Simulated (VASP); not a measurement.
# HfPRu (P-62m) in VASP: single point with r2SCAN

Aim: the single point of HfPRu with r2SCAN.

All numbers are computed with VASP 6.6.1; they aren't measurements. Logs are shortened: lines on timing, memory, paths and dates and some standing lists are left out, and cuts for length are marked.

**1. The cell of the first run**

It takes space group P-62m (No. 189, hexagonal). The conventional cell has a = 6.458 Å, b = 6.458 Å, c = 3.820 Å, α = 90.00°, β = 90.00°, γ = 120.00°. Within 3.5 Å of Hf (site symmetry m2m) lie 5 P at 2.69 to 2.72 Å and 6 Ru at 2.90 to 3.02 Å and 4 Hf at 3.36 Å. P (site symmetry -6) has 3 Ru at 2.48 Å and 6 Hf at 2.72 Å within 3.3 Å. Within 3.3 Å of P (site symmetry -62m) lie 6 Ru at 2.49 Å and 3 Hf at 2.69 Å. Ru (site symmetry m2m) has 4 P at 2.48 to 2.49 Å and 2 Ru at 2.75 Å and 6 Hf at 2.90 to 3.02 Å within 3.3 Å.

**2. Single point, r2SCAN (15.33 Å³/atom)**

POSCAR

```
HfPRu
1.0
    6.4583327407      0.0000000000      0.0000000000
   -3.2291663704      5.5930802195      0.0000000000
    0.0000000000      0.0000000000      3.8201650948
Hf P Ru
3 3 3
Direct
    0.0000000000      0.5837942315      0.5000000000
    0.4162057685      0.4162057685      0.5000000000
    0.5837942315      0.0000000000      0.5000000000
    0.6666666667      0.3333333333      0.0000000000
    0.3333333333      0.6666666667      0.0000000000
    0.0000000000      0.0000000000      0.5000000000
    0.2462597783      0.0000000000      0.0000000000
    0.7537402217      0.7537402217      0.0000000000
    0.0000000000      0.2462597783      0.0000000000
```

INCAR.step1

```
PREC = Accurate
ENCUT = 520
ISMEAR = 0
SIGMA = 0.1
LREAL = F
LASPH = T
NELM = 60
NBANDS = 54
GGA = PE
ALGO = Normal
EDIFF = 1E-4
LWAVE = T
LCHARG = F
```

INCAR.step2

```
PREC = Accurate
ENCUT = 520
EDIFF = 1E-6
ISMEAR = 0
SIGMA = 0.1
LREAL = F
LASPH = T
NELM = 60
ALGO = Normal
ISIF = 2
LWAVE = F
LCHARG = F
METAGGA = R2SCAN
LMIXTAU = T
NBANDS = 54
ISTART = 1
```

KPOINTS

```
regular mesh
0
Gamma
  6 6 10
```

Potentials or basis: VASP PAW PBE potentials, release 64 (Hf_pv, P, Ru_pv).

Launch:

```console
$ cat potpaw_PBE.64/Hf_pv/POTCAR potpaw_PBE.64/P/POTCAR potpaw_PBE.64/Ru_pv/POTCAR > POTCAR
$ cp INCAR.step1 INCAR
$ mpirun -np 1 vasp_std > vasp.out
$ cp INCAR.step2 INCAR
$ mpirun -np 1 vasp_std > vasp.out
```

OUTCAR:

```text
PREC = Accurate
   ENCUT = 520
   EDIFF = 1E-6
   ISMEAR = 0
   LREAL = F
   LASPH = T
   NELM = 60
   ISIF = 2
   METAGGA = R2SCAN
   ISTART = 1

 ion  position               nearest neighbor table
   1  0.000  0.584  0.500-   6 2.69   5 2.72   5 2.72   4 2.72   4 2.72   9 2.90   9 2.90   7 3.02
                             7 3.02   8 3.02   8 3.02   3 3.36   3 3.36   2 3.36   2 3.36
   2  0.416  0.416  0.500-   6 2.69   5 2.72   5 2.72   4 2.72   4 2.72   8 2.90   8 2.90   7 3.02
                             7 3.02   9 3.02   9 3.02   3 3.36   1 3.36   3 3.36   1 3.36
   3  0.584  0.000  0.500-   6 2.69   4 2.72   4 2.72   5 2.72   5 2.72   7 2.90   7 2.90   9 3.02
                             9 3.02   8 3.02   8 3.02   1 3.36   1 3.36   2 3.36   2 3.36
   4  0.667  0.333  0.000-   9 2.48   7 2.48   8 2.48   3 2.72   3 2.72   1 2.72   1 2.72   2 2.72
                             2 2.72
   5  0.333  0.667  0.000-   7 2.48   9 2.48   8 2.48   1 2.72   1 2.72   3 2.72   3 2.72   2 2.72
                             2 2.72
   6  0.000  0.000  0.500-   8 2.49   8 2.49   9 2.49   9 2.49   7 2.49   7 2.49   2 2.69   1 2.69
                             3 2.69
   7  0.246  0.000  0.000-   5 2.48   4 2.48   6 2.49   6 2.49   8 2.75   9 2.75   3 2.90   3 2.90
                             1 3.02   1 3.02   2 3.02   2 3.02
   8  0.754  0.754  0.000-   4 2.48   5 2.48   6 2.49   6 2.49   9 2.75   7 2.75   2 2.90   2 2.90
                             3 3.02   3 3.02   1 3.02   1 3.02
   9  0.000  0.246  0.000-   4 2.48   5 2.48   6 2.49   6 2.49   8 2.75   7 2.75   1 2.90   1 2.90
                             3 3.02   3 3.02   2 3.02   2 3.02

  LATTYP: Found a hexagonal cell.
 ALAT       =     6.4583327407
 C/A-ratio  =     0.5915094883

  Lattice vectors:

 A1 = (   6.4583327407,   0.0000000000,   0.0000000000)
 A2 = (  -3.2291663704,   5.5930802195,   0.0000000000)
 A3 = (   0.0000000000,   0.0000000000,   3.8201650948)

Analysis of symmetry for initial positions (statically):
=====================================================================
 Subroutine PRICEL returns:
 Original cell was already a primitive cell.

 Routine SETGRP: Setting up the symmetry group for a
 hexagonal supercell.

 Subroutine GETGRP returns: Found 12 space group operations
 (whereof 12 operations were pure point group operations)
 out of a pool of 24 trial point group operations.

The static configuration has the point symmetry D_3h.

Analysis of symmetry for dynamics (positions and initial velocities):
=====================================================================
 Subroutine PRICEL returns:
 Original cell was already a primitive cell.

 Routine SETGRP: Setting up the symmetry group for a
 hexagonal supercell.

 Subroutine GETGRP returns: Found 12 space group operations
 (whereof 12 operations were pure point group operations)
 out of a pool of 24 trial point group operations.

The dynamic configuration has the point symmetry D_3h.

 Subroutine INISYM returns: Found 12 space group operations
 (whereof 12 operations are pure point group operations),
 and found     1 'primitive' translations

----------------------------------------------------------------------------------------

                                     Primitive cell

  volume of cell :     137.9919

  direct lattice vectors                    reciprocal lattice vectors
     6.458332741  0.000000000  0.000000000     0.154838724  0.089396179  0.000000000
    -3.229166370  5.593080220  0.000000000     0.000000000  0.178792358  0.000000000
     0.000000000  0.000000000  3.820165095     0.000000000  0.000000000  0.261768791

  length of vectors
     6.458332741  6.458332741  3.820165095     0.178792358  0.178792358  0.261768791

  position of ions in fractional coordinates (direct lattice)
     0.000000000  0.583794232  0.500000000
     0.416205768  0.416205768  0.500000000
     0.583794232  0.000000000  0.500000000
     0.666666667  0.333333333  0.000000000
     0.333333333  0.666666667  0.000000000
     0.000000000  0.000000000  0.500000000
     0.246259778  0.000000000  0.000000000
     0.753740222  0.753740222  0.000000000
     0.000000000  0.246259778  0.000000000

  ion indices of the primitive-cell ions
   primitive index   ion index
                 1           1
                 2           2
                 3           3
                 4           4
                 5           5
                 6           6
                 7           7
                 8           8
                 9           9

----------------------------------------------------------------------------------------

 KPOINTS: regular mesh

Automatic generation of k-mesh.
 Grid dimensions read from file:
 generate k-points for:    6    6   10

 Generating k-lattice:

  Cartesian coordinates                     Fractional coordinates (reciprocal lattice)
     0.025806454  0.014899363  0.000000000     0.166666667  0.000000000  0.000000000
     0.000000000  0.029798726  0.000000000     0.000000000  0.166666667  0.000000000
     0.000000000  0.000000000  0.026176879     0.000000000  0.000000000  0.100000000

  Length of vectors
     0.029798726  0.029798726  0.026176879

  Shift w.r.t. Gamma in fractional coordinates (k-lattice)
     0.000000000  0.000000000  0.000000000

 Subroutine IBZKPT returns following result:
 ===========================================

 Found     42 irreducible k-points:

 Following reciprocal coordinates:
            Coordinates               Weight
  0.000000  0.000000  0.000000      1.000000
  0.166667  0.000000  0.000000      6.000000
  0.333333 -0.000000  0.000000      6.000000
  0.500000  0.000000  0.000000      3.000000
  0.166667  0.166667  0.000000      6.000000
  0.333333  0.166667  0.000000     12.000000
[... 16 lines left out ...]
  0.166667  0.000000  0.300000     12.000000
  0.333333 -0.000000  0.300000     12.000000
 [... further k-points ...]
   k-points           NKPTS =     42   k-points in BZ     NKDIM =     42   number of bands    NBANDS=     54
   number of dos      NEDOS =    301   number of ions     NIONS =      9
   total plane-waves  NPLWV =  64512
   dimension x,y,z NGX =    48 NGY =   48 NGZ =   28
   dimension x,y,z NGXF=    96 NGYF=   96 NGZF=   56
   ions per type =               3   3   3
   NGX,Y,Z   is equivalent  to a cutoff of  12.36, 12.36, 12.19 a.u.
   NGXF,Y,Z  is equivalent  to a cutoff of  24.71, 24.71, 24.37 a.u.
 SYSTEM =  unknown system
   PREC   = accura    normal or accurate (medium, high low for compatibility)
   ISTART =      1    job   : 0-new  1-cont  2-samecut
   ICHARG =      0    charge: 1-file 2-atom 10-const
   ISPIN  =      1    spin polarized calculation?
   LNONCOLLINEAR =      F non collinear calculations
   LSORBIT =      F    spin-orbit coupling
   LASPH  =      T    aspherical Exc in radial PAW
   ENCUT  =  520.0 eV  38.22 Ry    6.18 a.u.  12.01 12.01  7.10*2*pi/ulx,y,z
   NELM   =     60;   NELMIN=  2; NELMDL=  0     # of ELM steps
   EDIFF  = 0.1E-05   stopping-criterion for ELM
   LREAL  =      F    real-space projection
   EDIFFG = 0.1E-04   stopping-criterion for IOM
   NSW    =      0    number of steps for IOM
   IBRION =     -1    ionic relax: 0-MD 1-quasi-New 2-CG
   NFREE  =      0    steps in history (QN), initial steepest desc. (CG)
   ISIF   =      2    stress and relaxation
   ISYM   =      2    0-nonsym 1-usesym 2-fastsym
   POTIM  = 0.5000    time-step for ionic-motion
   TEBEG  =    0.0;   TEEND  =   0.0 temperature during run
   PSTRESS=    0.0 pullay stress
   NELECT =      87.0000    total number of electrons
   NUPDOWN=      -1.0000    fix difference up-down
   EMIN   =  10.00;   EMAX   =-10.00  energy-range for DOS
   EFERMI =   0.00;   METHOD = LEGACY
   ISMEAR =     0;   SIGMA  =   0.10  broadening in eV -4-tet -1-fermi 0-gaus
   EFERMI_NEDOS =   21; number of points for ismear=-14 and -15
   IALGO  =     38    algorithm
   IMIX   =      4    mixing-type and parameters
     AMIX     =   0.40;   BMIX     =  1.00
     AMIX_MAG =   1.60;   BMIX_MAG =  1.00
  volume/ion in A,a.u.               =      15.33       103.47
  Fermi-wavevector in a.u.,A,eV,Ry     =   1.403772  2.652745 26.811329  1.970577
  Thomas-Fermi vector in A             =   2.526401
   LORBIT       =      0    0 simple, 1 ext, 2 COOP (PROOUT), +10 PAW based schemes
   METAGGA = R2SCAN    functional components
   LHFCALC =     F    Hartree Fock is set to
   AEXX    =    0.0000 exact exchange contribution
   IVDW    =     0    specifies the selected vdW correction
   LEPSILON=     F    determine dielectric tensor
   LRPA    =     F    only Hartree local field effects (RPA)
 non-spin polarized calculation
 Gauss-broadening in eV      SIGMA  =   0.10
  energy-cutoff  :      520.00
  volume of cell :      137.99
 maximum number of plane-waves:      3746
   NGX = 25   NGY = 25   NGZ = 15

 number of electron      87.0000018 magnetization

 Free energy of the ion-electron system (eV)
  ---------------------------------------------------
  ext. energy  EPLUGINS =         0.00000000
  ---------------------------------------------------
  free energy    TOTEN  =      -248.94879177 eV

  energy without entropy =     -248.91503004  energy(sigma->0) =     -248.93191090

 E-fermi :   9.6369     XC(G=0): -13.5133

 val. band max:        9.6286729587   @ k =   0.5000   0.0000   0.3000
 cond. band min:       9.6428029266   @ k =   0.3333  -0.0000   0.3000
 fundamental gap:      0.0141299680
 Fermi energy:         9.6369007799

 k-point     1 :       0.0000    0.0000    0.0000
  band No.  band energies     occupation
      1     -34.7926      2.00000
      2     -34.5762      2.00000
      3     -34.5762      2.00000
      4     -34.4133      2.00000
      5     -34.4133      2.00000
      6     -34.3714      2.00000
[... 46 lines left out ...]
     53      12.7620      0.00000
     54      12.9740      0.00000
[... 1309 lines left out ...]
     53      12.9578      0.00000
     54      13.5643      0.00000

 [... further k-points ...]

------------------------ aborting loop because EDIFF is reached ----------------------------------------

  FORCE on cell =-STRESS in cart. coord.  units (eV):
  Direction    XX          YY          ZZ          XY          YZ          ZX
  --------------------------------------------------------------------------------------
  -------------------------------------------------------------------------------------
  Total       -6.0581501     -6.0581501     -6.2011575      0.0000000      0.0000000      0.0000000
  in kB      -70.3391339    -70.3391339    -71.9995441      0.0000000      0.0000000      0.0000000
  external PRESSURE =     -70.8926040 kB  Pullay stress =       0.0000000 kB

 VOLUME and BASIS-vectors are now :
 -----------------------------------------------------------------------------
  energy-cutoff  :      520.00
  volume of cell :      137.99
      direct lattice vectors                 reciprocal lattice vectors
     6.458332741  0.000000000  0.000000000     0.154838724  0.089396179  0.000000000
    -3.229166370  5.593080220  0.000000000     0.000000000  0.178792358  0.000000000
     0.000000000  0.000000000  3.820165095     0.000000000  0.000000000  0.261768791

 POSITION                                       TOTAL-FORCE (eV/Angst)
 -----------------------------------------------------------------------------------
     -1.88517      3.26521      1.91008         0.000753     -0.001304     -0.000000
      1.34400      2.32787      1.91008         0.000753      0.001304     -0.000000
      3.77034      0.00000      1.91008        -0.001506      0.000000      0.000000
      3.22917      1.86436      0.00000        -0.000000      0.000000     -0.000000
     -0.00000      3.72872      0.00000        -0.000000      0.000000     -0.000000
      0.00000      0.00000      1.91008        -0.000000      0.000000     -0.000000
      1.59043      0.00000      0.00000         0.064111      0.000000     -0.000000
      2.43395      4.21573      0.00000        -0.032055     -0.055522     -0.000000
     -0.79521      1.37735      0.00000        -0.032055      0.055522     -0.000000
 -----------------------------------------------------------------------------------
    total drift:                                0.000007      0.000012      0.000000

  FREE ENERGIE OF THE ION-ELECTRON SYSTEM (eV)
  ---------------------------------------------------
  free  energy   TOTEN  =      -248.9487917675 eV

  energy  without entropy=     -248.9150300391  energy(sigma->0) =     -248.93191090
```

It took 16 min on 1 thread of Intel Xeon Platinum 8488C (Sapphire Rapids), shared host; peak memory 0.43 GiB.

What came out:

```
Free energy            : -248.9488 eV
Pressure               : -7.1 GPa
Largest force          : 0.064 eV/Å
Band gap on the k mesh : zero (an odd number of electrons rules out a gap without spin polarisation)
```

Forces in eV/Å, atoms in the order of the input:
```
Hf   0.001 -0.001  0.000
Hf   0.001  0.001  0.000
Hf  -0.002  0.000  0.000
P    0.000  0.000  0.000
P    0.000  0.000  0.000
P    0.000  0.000  0.000
Ru   0.064  0.000  0.000
Ru  -0.032 -0.056  0.000
Ru  -0.032  0.056  0.000
```

Caveat: the cell stands under tension; the PAW data sets were made with another functional, which shifts forces and pressure a little; spin-orbit coupling is left out, which moves the levels of the heavy elements.
